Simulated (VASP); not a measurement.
# TaAl3 (I4/mmm) in VASP: notebook, part 2 of 2

VASP 6.6.1.

## 4. Single point, PBE

This run uses another cell than the first one, of 15.94 Å³/atom, 1.012 times its volume.

File INCAR:

```
SYSTEM = TaAl3
PREC = Accurate
ENCUT = 520
EDIFF = 1E-7
ISMEAR = 0
SIGMA = 0.1
LREAL = .FALSE.
LASPH = .TRUE.
NELM = 60
ALGO = Normal
ISIF = 2
LWAVE = .FALSE.
LCHARG = .FALSE.
GGA = PE
NBANDS = 18
```

File KPOINTS:

```
regular mesh
0
G
  16 16 16
  0 0 0
```

File POSCAR:

```
TaAl3
1.0
   -1.9295863053      1.9295863053      4.2824650190
    1.9295863053     -1.9295863053      4.2824650190
    1.9295863053      1.9295863053     -4.2824650190
Ta Al
1 3
Direct
    0.5000000000      0.5000000000      0.0000000000
    0.0000000000      0.0000000000      0.0000000000
    0.7500000000      0.2500000000      0.5000000000
    0.2500000000      0.7500000000      0.5000000000
```

Potentials or basis: VASP PAW PBE potentials, release 64 (Ta_pv, Al).

Started as:

```console
> cat potpaw_PBE.64/Ta_pv/POTCAR potpaw_PBE.64/Al/POTCAR > POTCAR
> mpirun -np 1 vasp_std > vasp.out
```

OUTCAR:

```text
SYSTEM = TaAl3
   PREC = Accurate
   ENCUT = 520
   EDIFF = 1E-7
   ISMEAR = 0
   LREAL = .FALSE.
   LASPH = .TRUE.
   NELM = 60
   ISIF = 2
   GGA = PE

 ion  position               nearest neighbor table
   1  0.500  0.500  0.000-   2 2.73   2 2.73   2 2.73   2 2.73   4 2.88   3 2.88   4 2.88   3 2.88
                             4 2.88   4 2.88   3 2.88   3 2.88
   2  0.000  0.000  0.000-   1 2.73   1 2.73   1 2.73   1 2.73   4 2.88   3 2.88   4 2.88   4 2.88
                             3 2.88   3 2.88   4 2.88   3 2.88
   3  0.750  0.250  0.500-   4 2.73   4 2.73   4 2.73   4 2.73   2 2.88   1 2.88   2 2.88   2 2.88
                             1 2.88   1 2.88   2 2.88   1 2.88
   4  0.250  0.750  0.500-   3 2.73   3 2.73   3 2.73   3 2.73   2 2.88   1 2.88   2 2.88   1 2.88
                             2 2.88   2 2.88   1 2.88   1 2.88

  LATTYP: Found a body centered tetragonal cell.
 ALAT       =     3.8591726106
 C/A-ratio  =     2.2193695132

  Lattice vectors:

 A1 = (  -1.9295863053,   1.9295863053,   4.2824650190)
 A2 = (   1.9295863053,  -1.9295863053,   4.2824650190)
 A3 = (   1.9295863053,   1.9295863053,  -4.2824650190)

Analysis of symmetry for initial positions (statically):
=====================================================================
 Subroutine PRICEL returns:
 Original cell was already a primitive cell.

 Routine SETGRP: Setting up the symmetry group for a
 body centered tetragonal supercell.

 Subroutine GETGRP returns: Found 16 space group operations
 (whereof 16 operations were pure point group operations)
 out of a pool of 16 trial point group operations.

The static configuration has the point symmetry D_4h.

Analysis of symmetry for dynamics (positions and initial velocities):
=====================================================================
 Subroutine PRICEL returns:
 Original cell was already a primitive cell.

 Routine SETGRP: Setting up the symmetry group for a
 body centered tetragonal supercell.

 Subroutine GETGRP returns: Found 16 space group operations
 (whereof 16 operations were pure point group operations)
 out of a pool of 16 trial point group operations.

The dynamic configuration has the point symmetry D_4h.

 Subroutine INISYM returns: Found 16 space group operations
 (whereof 16 operations are pure point group operations),
 and found     1 'primitive' translations

----------------------------------------------------------------------------------------

                                     Primitive cell

  volume of cell :      63.7797

  direct lattice vectors                    reciprocal lattice vectors
    -1.929586305  1.929586305  4.282465019     0.000000000  0.259122900  0.116755186
     1.929586305 -1.929586305  4.282465019     0.259122900  0.000000000  0.116755186
     1.929586305  1.929586305 -4.282465019     0.259122900  0.259122900  0.000000000

  length of vectors
     5.078002881  5.078002881  5.078002881     0.284211982  0.284211982  0.366455120

  position of ions in fractional coordinates (direct lattice)
     0.500000000  0.500000000  0.000000000
     0.000000000  0.000000000  0.000000000
     0.750000000  0.250000000  0.500000000
     0.250000000  0.750000000  0.500000000

  ion indices of the primitive-cell ions
   primitive index   ion index
                 1           1
[... 34 lines left out ...]
  0.125000 -0.000000  0.000000      8.000000
  0.187500 -0.000000  0.000000      8.000000
  0.250000 -0.000000  0.000000      8.000000
  0.312500  0.000000  0.000000      8.000000
[... 16 lines left out ...]
 -0.125000  0.062500 -0.000000     16.000000
 -0.062500  0.062500  0.000000      4.000000
 [... further k-points ...]
   k-points           NKPTS =    349   k-points in BZ     NKDIM =    349   number of bands    NBANDS=     18
   number of dos      NEDOS =    301   number of ions     NIONS =      4
   total plane-waves  NPLWV =  64000
   dimension x,y,z NGX =    40 NGY =   40 NGZ =   40
   dimension x,y,z NGXF=    80 NGYF=   80 NGZF=   80
   ions per type =               1   3
   NGX,Y,Z   is equivalent  to a cutoff of  13.10, 13.10, 13.10 a.u.
   NGXF,Y,Z  is equivalent  to a cutoff of  26.19, 26.19, 26.19 a.u.
 SYSTEM =  TaAl3
   PREC   = accura    normal or accurate (medium, high low for compatibility)
   ISTART =      0    job   : 0-new  1-cont  2-samecut
   ICHARG =      2    charge: 1-file 2-atom 10-const
   ISPIN  =      1    spin polarized calculation?
   LNONCOLLINEAR =      F non collinear calculations
   LSORBIT =      F    spin-orbit coupling
   LASPH  =      T    aspherical Exc in radial PAW
   ENCUT  =  520.0 eV  38.22 Ry    6.18 a.u.   9.44  9.44  9.44*2*pi/ulx,y,z
   NELM   =     60;   NELMIN=  2; NELMDL= -5     # of ELM steps
   EDIFF  = 0.1E-06   stopping-criterion for ELM
   LREAL  =      F    real-space projection
   EDIFFG = 0.1E-05   stopping-criterion for IOM
   NSW    =      0    number of steps for IOM
   IBRION =     -1    ionic relax: 0-MD 1-quasi-New 2-CG
   NFREE  =      0    steps in history (QN), initial steepest desc. (CG)
   ISIF   =      2    stress and relaxation
   ISYM   =      2    0-nonsym 1-usesym 2-fastsym
   POTIM  = 0.5000    time-step for ionic-motion
   TEBEG  =    0.0;   TEEND  =   0.0 temperature during run
   PSTRESS=    0.0 pullay stress
   NELECT =      20.0000    total number of electrons
   NUPDOWN=      -1.0000    fix difference up-down
   EMIN   =  10.00;   EMAX   =-10.00  energy-range for DOS
   EFERMI =   0.00;   METHOD = LEGACY
   ISMEAR =     0;   SIGMA  =   0.10  broadening in eV -4-tet -1-fermi 0-gaus
   EFERMI_NEDOS =   21; number of points for ismear=-14 and -15
   IALGO  =     38    algorithm
   IMIX   =      4    mixing-type and parameters
     AMIX     =   0.40;   BMIX     =  1.00
     AMIX_MAG =   1.60;   BMIX_MAG =  1.00
  volume/ion in A,a.u.               =      15.94       107.60
  Fermi-wavevector in a.u.,A,eV,Ry     =   1.112220  2.101791 16.830864  1.237034
  Thomas-Fermi vector in A             =   2.248792
   LORBIT       =      0    0 simple, 1 ext, 2 COOP (PROOUT), +10 PAW based schemes
   GGA     = PE    functional components
   LHFCALC =     F    Hartree Fock is set to
   AEXX    =    0.0000 exact exchange contribution
   IVDW    =     0    specifies the selected vdW correction
   LEPSILON=     F    determine dielectric tensor
   LRPA    =     F    only Hartree local field effects (RPA)
 non-spin polarized calculation
 Gauss-broadening in eV      SIGMA  =   0.10
  energy-cutoff  :      520.00
  volume of cell :       63.78
 maximum number of plane-waves:      1744
 NGX is ok and might be reduce to    40
   NGX = 19   NGY = 19   NGZ = 19

 number of electron      19.9999999 magnetization

 Free energy of the ion-electron system (eV)
  ---------------------------------------------------
  ext. energy  EPLUGINS =         0.00000000
  ---------------------------------------------------
  free energy    TOTEN  =       -24.31667725 eV

  energy without entropy =      -24.31308081  energy(sigma->0) =      -24.31487903

 E-fermi :   7.9712     XC(G=0): -11.0757

 val. band max:        7.9694861442   @ k =  -0.4375   0.4375   0.3750
 cond. band min:       7.9858981656   @ k =  -0.2500  -0.3125   0.2500
 fundamental gap:      0.0164120214
 Fermi energy:         7.9711715572

 k-point     1 :       0.0000    0.0000    0.0000
  band No.  band energies     occupation
      1     -26.3681      2.00000
      2     -26.3681      2.00000
      3     -26.1757      2.00000
      4      -2.9039      2.00000
      5       3.9814      2.00000
      6       4.9837      2.00000
[... 481 lines left out ...]
      5       4.0624      2.00000
      6       4.7775      2.00000
[... 10 lines left out ...]
     17      13.0695      0.00000
     18      14.1045      0.00000

 [... further k-points ...]

------------------------ aborting loop because EDIFF is reached ----------------------------------------

  FORCE on cell =-STRESS in cart. coord.  units (eV):
  Direction    XX          YY          ZZ          XY          YZ          ZX
  --------------------------------------------------------------------------------------
  -------------------------------------------------------------------------------------
  Total       -0.0102849     -0.0102849      0.0187875      0.0000000      0.0000000      0.0000000
  in kB       -0.2583631     -0.2583631      0.4719507      0.0000000      0.0000000      0.0000000
  external PRESSURE =      -0.0149252 kB  Pullay stress =       0.0000000 kB

 VOLUME and BASIS-vectors are now :
 -----------------------------------------------------------------------------
  energy-cutoff  :      520.00
  volume of cell :       63.78
      direct lattice vectors                 reciprocal lattice vectors
    -1.929586305  1.929586305  4.282465019     0.000000000  0.259122900  0.116755186
     1.929586305 -1.929586305  4.282465019     0.259122900  0.000000000  0.116755186
     1.929586305  1.929586305 -4.282465019     0.259122900  0.259122900  0.000000000

 POSITION                                       TOTAL-FORCE (eV/Angst)
 -----------------------------------------------------------------------------------
      0.00000      0.00000      4.28247        -0.000000      0.000000     -0.000000
      0.00000      0.00000      0.00000        -0.000000      0.000000     -0.000000
      0.00000      1.92959      2.14123        -0.000000     -0.000000      0.000000
      1.92959      0.00000      2.14123         0.000000      0.000000     -0.000000
 -----------------------------------------------------------------------------------
    total drift:                               -0.000000     -0.000000      0.000000

  FREE ENERGIE OF THE ION-ELECTRON SYSTEM (eV)
  ---------------------------------------------------
  free  energy   TOTEN  =       -24.3166772502 eV

  energy  without entropy=      -24.3130808085  energy(sigma->0) =      -24.31487903
```

It took 7.5 min on 1 thread of Intel Xeon Platinum 8259CL at 2.50GHz (Skylake/Cascade Lake), shared host; peak memory 0.52 GiB.

Results:

| Item | Value |
| --- | --- |
| Free energy | -24.3167 eV |
| Pressure | 0.0 GPa |
| Band gap on the k mesh | none (metal or under the smearing width) |

## 5. The runs side by side

| task | cell | cutoff (eV) | gap on the mesh (eV) | pressure (GPa) |
| --- | --- | --- | --- | --- |
| relaxation of cell and atoms | relaxed | 600 | none | 0.0 |
| single point | I4/mmm, 14.99 Å³/atom | 520 | none | 9.3 |
| single point | I4/mmm, 15.94 Å³/atom | 520 | none | 0.0 |

Alike in all rows: level PBE; potentials or basis VASP PAW PBE potentials, release 64 (Ta_pv, Al); no spin polarisation; k mesh 16 × 16 × 16; smearing gaussian 0.1 eV.

Absolute energies hang on the potentials; compare differences alone.
